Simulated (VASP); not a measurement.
# HgPd (P4/mmm) in VASP: further runs, part 2 of 2

VASP 6.6.1.

**4. Electric field gradients, PBEsol (17.96 Å³/atom)**

This run uses another cell than the first one, of 17.96 Å³/atom.

The input, INCAR:

```
  PREC = Accurate
  ENCUT = 520
  EDIFF = 1E-8
  ISMEAR = -1
  SIGMA = 0.05
  LREAL = F
  LASPH = T
  NELM = 60
  ALGO = Normal
  ISIF = 2
  LWAVE = F
  LCHARG = F
  GGA = PS
  LEFG = T
  NBANDS = 18
```

The input, KPOINTS:

```
Automatic mesh
0
Gamma
  11 11 9
```

The input, POSCAR:

```
HgPd
1.0
    3.0893784789      0.0000000000      0.0000000000
    0.0000000000      3.0893784789      0.0000000000
    0.0000000000      0.0000000000      3.7644105404
Hg Pd
1 1
Direct
    0.0000000000      0.0000000000      0.0000000000
    0.5000000000      0.5000000000      0.5000000000
```

Potentials or basis: VASP PAW PBE potentials, release 64 (Hg, Pd).

The run is started by

```
> cat potpaw_PBE.64/Hg/POTCAR potpaw_PBE.64/Pd/POTCAR > POTCAR
> mpirun -np 1 vasp_std > vasp.out
```

OUTCAR:

```text
PREC = Accurate
   ENCUT = 520
   EDIFF = 1E-8
   ISMEAR = -1
   LREAL = F
   LASPH = T
   NELM = 60
   ISIF = 2
   GGA = PS

 ion  position               nearest neighbor table
   1  0.000  0.000  0.000-   2 2.88   2 2.88   2 2.88   2 2.88   2 2.88   2 2.88   2 2.88   2 2.88

   2  0.500  0.500  0.500-   1 2.88   1 2.88   1 2.88   1 2.88   1 2.88   1 2.88   1 2.88   1 2.88

  LATTYP: Found a simple tetragonal cell.
 ALAT       =     3.0893784789
 C/A-ratio  =     1.2185009270

  Lattice vectors:

 A1 = (   3.0893784789,   0.0000000000,   0.0000000000)
 A2 = (   0.0000000000,   3.0893784789,   0.0000000000)
 A3 = (   0.0000000000,   0.0000000000,   3.7644105404)

Analysis of symmetry for initial positions (statically):
=====================================================================
 Subroutine PRICEL returns:
 Original cell was already a primitive cell.

 Routine SETGRP: Setting up the symmetry group for a
 simple tetragonal supercell.

 Subroutine GETGRP returns: Found 16 space group operations
 (whereof 16 operations were pure point group operations)
 out of a pool of 16 trial point group operations.

The static configuration has the point symmetry D_4h.

Analysis of symmetry for dynamics (positions and initial velocities):
=====================================================================
 Subroutine PRICEL returns:
 Original cell was already a primitive cell.

 Routine SETGRP: Setting up the symmetry group for a
 simple tetragonal supercell.

 Subroutine GETGRP returns: Found 16 space group operations
 (whereof 16 operations were pure point group operations)
 out of a pool of 16 trial point group operations.

The dynamic configuration has the point symmetry D_4h.

 Subroutine INISYM returns: Found 16 space group operations
 (whereof 16 operations are pure point group operations),
 and found     1 'primitive' translations

----------------------------------------------------------------------------------------

                                     Primitive cell

  volume of cell :      35.9285

  direct lattice vectors                    reciprocal lattice vectors
     3.089378479  0.000000000  0.000000000     0.323689702  0.000000000  0.000000000
     0.000000000  3.089378479  0.000000000     0.000000000  0.323689702  0.000000000
     0.000000000  0.000000000  3.764410540     0.000000000  0.000000000  0.265645840

  length of vectors
     3.089378479  3.089378479  3.764410540     0.323689702  0.323689702  0.265645840

  position of ions in fractional coordinates (direct lattice)
     0.000000000  0.000000000  0.000000000
     0.500000000  0.500000000  0.500000000

  ion indices of the primitive-cell ions
   primitive index   ion index
                 1           1
                 2           2

----------------------------------------------------------------------------------------

 KPOINTS: Automatic mesh

Automatic generation of k-mesh.
 Grid dimensions read from file:
[... 71 lines left out ...]
   ISIF   =      2    stress and relaxation
   ISYM   =      2    0-nonsym 1-usesym 2-fastsym
   POTIM  = 0.5000    time-step for ionic-motion
   TEBEG  =    0.0;   TEEND  =   0.0 temperature during run
   PSTRESS=    0.0 pullay stress
   NELECT =      22.0000    total number of electrons
   NUPDOWN=      -1.0000    fix difference up-down
   EMIN   =  10.00;   EMAX   =-10.00  energy-range for DOS
   EFERMI =   0.00;   METHOD = LEGACY
   ISMEAR =    -1;   SIGMA  =   0.05  broadening in eV -4-tet -1-fermi 0-gaus
   EFERMI_NEDOS =   21; number of points for ismear=-14 and -15
   IALGO  =     38    algorithm
   IMIX   =      4    mixing-type and parameters
     AMIX     =   0.40;   BMIX     =  1.00
     AMIX_MAG =   1.60;   BMIX_MAG =  1.00
  volume/ion in A,a.u.               =      17.96       121.23
  Fermi-wavevector in a.u.,A,eV,Ry     =   1.390175  2.627049 26.294417  1.932585
  Thomas-Fermi vector in A             =   2.514135
   LORBIT       =      0    0 simple, 1 ext, 2 COOP (PROOUT), +10 PAW based schemes
   GGA     = PS    functional components
   LHFCALC =     F    Hartree Fock is set to
   AEXX    =    0.0000 exact exchange contribution
   IVDW    =     0    specifies the selected vdW correction
   LEPSILON=     F    determine dielectric tensor
   LRPA    =     F    only Hartree local field effects (RPA)
 non-spin polarized calculation
  energy-cutoff  :      520.00
  volume of cell :       35.93
 maximum number of plane-waves:       979
 NGX is ok and might be reduce to    24
   NGX = 11   NGY = 11   NGZ = 13

 number of electron      22.0000001 magnetization

 Free energy of the ion-electron system (eV)
  ---------------------------------------------------
  ext. energy  EPLUGINS =         0.00000000
  ---------------------------------------------------
  free energy    TOTEN  =        -6.95037707 eV

  energy without entropy =       -6.94597802  energy(sigma->0) =       -6.94817754

 E-fermi :   6.0607     XC(G=0): -12.3903

 val. band max:        6.0267379226   @ k =   0.1818   0.0909   0.3333
 cond. band min:       6.0754935093   @ k =   0.2727   0.1818   0.4444
 fundamental gap:      0.0487555867
 Fermi energy:         6.0606840613

 k-point     1 :       0.0000    0.0000    0.0000
  band No.  band energies     occupation
      1      -3.2241      2.00000
      2      -2.1533      2.00000
      3      -1.8612      2.00000
      4      -0.7296      2.00000
      5      -0.7296      2.00000
      6      -0.3130      2.00000
[... 481 lines left out ...]
      5      -0.6690      2.00000
      6      -0.4606      2.00000
[... 10 lines left out ...]
     17      20.8519      0.00000
     18      22.3983      0.00000

 [... further k-points ...]

------------------------ aborting loop because EDIFF is reached ----------------------------------------

  FORCE on cell =-STRESS in cart. coord.  units (eV):
  Direction    XX          YY          ZZ          XY          YZ          ZX
  --------------------------------------------------------------------------------------
  -------------------------------------------------------------------------------------
  Total       -1.4989153     -1.4989153     -1.3238856      0.0000000      0.0000000      0.0000000
  in kB      -66.8418508    -66.8418508    -59.0366658      0.0000000      0.0000000      0.0000000
  external PRESSURE =     -64.2401225 kB  Pullay stress =       0.0000000 kB

 VOLUME and BASIS-vectors are now :
 -----------------------------------------------------------------------------
  energy-cutoff  :      520.00
  volume of cell :       35.93
      direct lattice vectors                 reciprocal lattice vectors
     3.089378479  0.000000000  0.000000000     0.323689702  0.000000000  0.000000000
     0.000000000  3.089378479  0.000000000     0.000000000  0.323689702  0.000000000
     0.000000000  0.000000000  3.764410540     0.000000000  0.000000000  0.265645840

 POSITION                                       TOTAL-FORCE (eV/Angst)
 -----------------------------------------------------------------------------------
      0.00000      0.00000      0.00000         0.000000      0.000000      0.000000
      1.54469      1.54469      1.88221         0.000000      0.000000      0.000000
 -----------------------------------------------------------------------------------
    total drift:                                0.000000      0.000000     -0.000000

  FREE ENERGIE OF THE ION-ELECTRON SYSTEM (eV)
  ---------------------------------------------------
  free  energy   TOTEN  =        -6.9503770702 eV

  energy  without entropy=       -6.9459780151  energy(sigma->0) =       -6.94817754

 Electric field gradients (V/A^2)
---------------------------------------------------------------------
 ion       V_xx      V_yy      V_zz      V_xy      V_xz      V_yz
---------------------------------------------------------------------
   1      39.401    39.401   -78.802     0.000    -0.000    -0.000
   2      -7.147    -7.147    14.294    -0.000    -0.000    -0.000
---------------------------------------------------------------------

 Electric field gradients after diagonalization (V/A^2)
 (convention: |V_zz| > |V_xx| > |V_yy|)
----------------------------------------------------------------------
 ion       V_xx      V_yy      V_zz     asymmetry (V_yy - V_xx)/ V_zz
----------------------------------------------------------------------
   1      39.401    39.401   -78.802       0.000
   2      -7.147    -7.147    14.294       0.000
----------------------------------------------------------------------

           NMR quadrupolar parameters

 Cq : quadrupolar parameter    Cq=e*Q*V_zz/h
 eta: asymmetry parameters     (V_yy - V_xx)/ V_zz
 Q  : nuclear electric quadrupole moment in mb (millibarn)
----------------------------------------------------------------------
 ion       Cq(MHz)       eta       Q (mb)
----------------------------------------------------------------------
   1      -0.191       0.000       1.000
   2       0.035       0.000       1.000
----------------------------------------------------------------------
```

stdout:

```text
POSCAR found type information on POSCAR HgPd
 POSCAR found :  2 types and       2 ions
 scaLAPACK will be used
 -----------------------------------------------------------------------------
|                                                                             |
|                                                                             |
|     You enforced a specific xc type in the INCAR file but a different       |
|     I HOPE YOU KNOW WHAT YOU ARE DOING!                                     |
|                                                                             |
 -----------------------------------------------------------------------------

 LDA part: xc-table for (Slater+PW92), standard interpolation
 POSCAR, INCAR and KPOINTS ok, starting setup
 FFT: planning ... GRIDC
 FFT: planning ... GRID_SOFT
 FFT: planning ... GRID
 WAVECAR not read
 entering main loop
ion   1

ion   2
```

Run time: 27 s. Hardware: 1 thread of AMD EPYC 9R45 (Zen 5), shared host; peak memory 0.17 GiB.

Results:

```yaml
Free_energy: -6.9504 eV
Pressure: -6.4 GPa
Band_gap_on_the_k_mesh: zero (bands 11 and 12 overlap by 2.96 eV)
Largest_electric_field_gradient_by_atom: Hg -78.8; Pd +14.3 V/Å²
```

Stress tensor (GPa, compression positive):
```
-6.68  0.00  0.00
 0.00 -6.68  0.00
 0.00  0.00 -5.90
```

Levels at points of the mesh, in eV from the Fermi level:
| k point | band 7 | band 8 | band 9 | band 10 | band 11 | band 12 | band 13 | band 14 | band 15 | band 16 |
| --- | --- | --- | --- | --- | --- | --- | --- | --- | --- | --- |
| (0.00, 0.00, 0.00) | -3.13 | -2.59 | -1.46 | -1.46 | -1.31 | 2.68 | 7.90 | 7.92 | 7.92 | 14.25 |

Electric field gradients, principal values (V/Å²):
```tsv
atom	least	middle	greatest (by size)
1 Hg	39.401	39.401	-78.802
2 Pd	-7.147	-7.147	14.294
```

Caveat: the cell stands under tension; without QUAD_EFG the Cq values of the log hold for a quadrupole moment of 1 mb, not for the nuclei; the PAW data sets were made with another functional, which shifts forces and pressure a little; spin-orbit coupling is left out, which moves the levels of the heavy elements.

**5. Single point, PBEsol**

This run uses another cell than the first one, of 16.95 Å³/atom.

The input, POSCAR:

```
HgPd
1.0
    3.0299525574      0.0000000000      0.0000000000
    0.0000000000      3.0299525574      0.0000000000
    0.0000000000      0.0000000000      3.6920000000
Hg Pd
1 1
Direct
    0.0000000000      0.0000000000      0.0000000000
    0.5000000000      0.5000000000      0.5000000000
```

The input, INCAR.step1:

```
SYSTEM = HgPd
  ALGO = Normal
  EDIFF = 1E-7
  ENCUT = 520
  GGA = PS
  ISIF = 2
  ISMEAR = -1
  LASPH = .True.
  LCHARG = .True.
  LMAXMIX = 4
  LREAL = .False.
  LWAVE = .False.
  NBANDS = 18
  NELM = 100
  PREC = Accurate
  SIGMA = 0.05
```

The input, KPOINTS.step1:

```
k-points
0
Gamma
  11 11 9
  0 0 0
```

The input, INCAR.step2:

```
SYSTEM = HgPd
  ALGO = Normal
  EDIFF = 1E-7
  ENCUT = 520
  GGA = PS
  ICHARG = 11
  ISIF = 2
  ISMEAR = -5
  LASPH = .True.
  LCHARG = .False.
  LMAXMIX = 4
  LORBIT = 11
  LREAL = .False.
  LWAVE = .False.
  NEDOS = 1001
  NELM = 100
  PREC = Accurate
  SIGMA = 0.05
```

The input, KPOINTS.step2:

```
k-points
0
Gamma
  17 17 14
  0 0 0
```

The run is started by

```
> cat potpaw_PBE.64/Hg/POTCAR potpaw_PBE.64/Pd/POTCAR > POTCAR
> cp INCAR.step1 INCAR
> cp KPOINTS.step1 KPOINTS
> mpirun -np 1 vasp_std > vasp.out
> cp INCAR.step2 INCAR
> cp KPOINTS.step2 KPOINTS
> mpirun -np 1 vasp_std > vasp.out
```

Run time: 65 s. Hardware: 1 thread of AMD EPYC 9R45 (Zen 5), shared host; peak memory 0.29 GiB.

The run converged. Its results:

```yaml
Valence_electrons_inside_the_program's_atomic_spheres: Hg 10.56; Pd 9.40
```

Levels at points of the mesh, in eV from the Fermi level:
```
           k point  band 7  band 8  band 9  band 10  band 11  band 12  band 13  band 14  band 15
(0.00, 0.00, 0.00)   -3.38   -2.75   -1.53    -1.53    -1.40     2.66     8.11     8.11     8.48
(0.00, 0.00, 0.50)   -5.53   -3.83   -2.42    -2.42    -1.87    -1.57    12.84    12.84    14.07
```

Caveat: the PAW data sets were made with another functional, which shifts forces and pressure a little; spin-orbit coupling is left out, which moves the levels of the heavy elements.

**6. Summary**

```csv
task,cell,k mesh for the DOS,occupations for the DOS,gap on the mesh (eV),pressure (GPa)
electric field gradients,"a = 3.070, b = 3.070, c = 3.741 Å, 2 atoms",-,-,none,-4.3
electric field gradients,"a = 3.089, b = 3.089, c = 3.764 Å, 2 atoms",-,-,none,-6.4
single point,"a = 3.030, b = 3.030, c = 3.692 Å, 2 atoms",17 × 17 × 14,tetrahedron,-,-
```

Alike in all rows: level PBEsol; potentials or basis VASP PAW PBE potentials, release 64 (Hg, Pd); no spin polarisation; k mesh 11 × 11 × 9; cutoff (eV) 520; smearing fermi-dirac 0.05 eV.

Caveats: the PAW data sets were made with another functional, which shifts forces and pressure a little; spin-orbit coupling is left out, which moves the levels of the heavy elements; the cell stands under tension (at least some runs).

Absolute energies hang on the potentials; compare differences alone.

The gap in the log of VASP goes by the Fermi energy; the results here count the filled bands.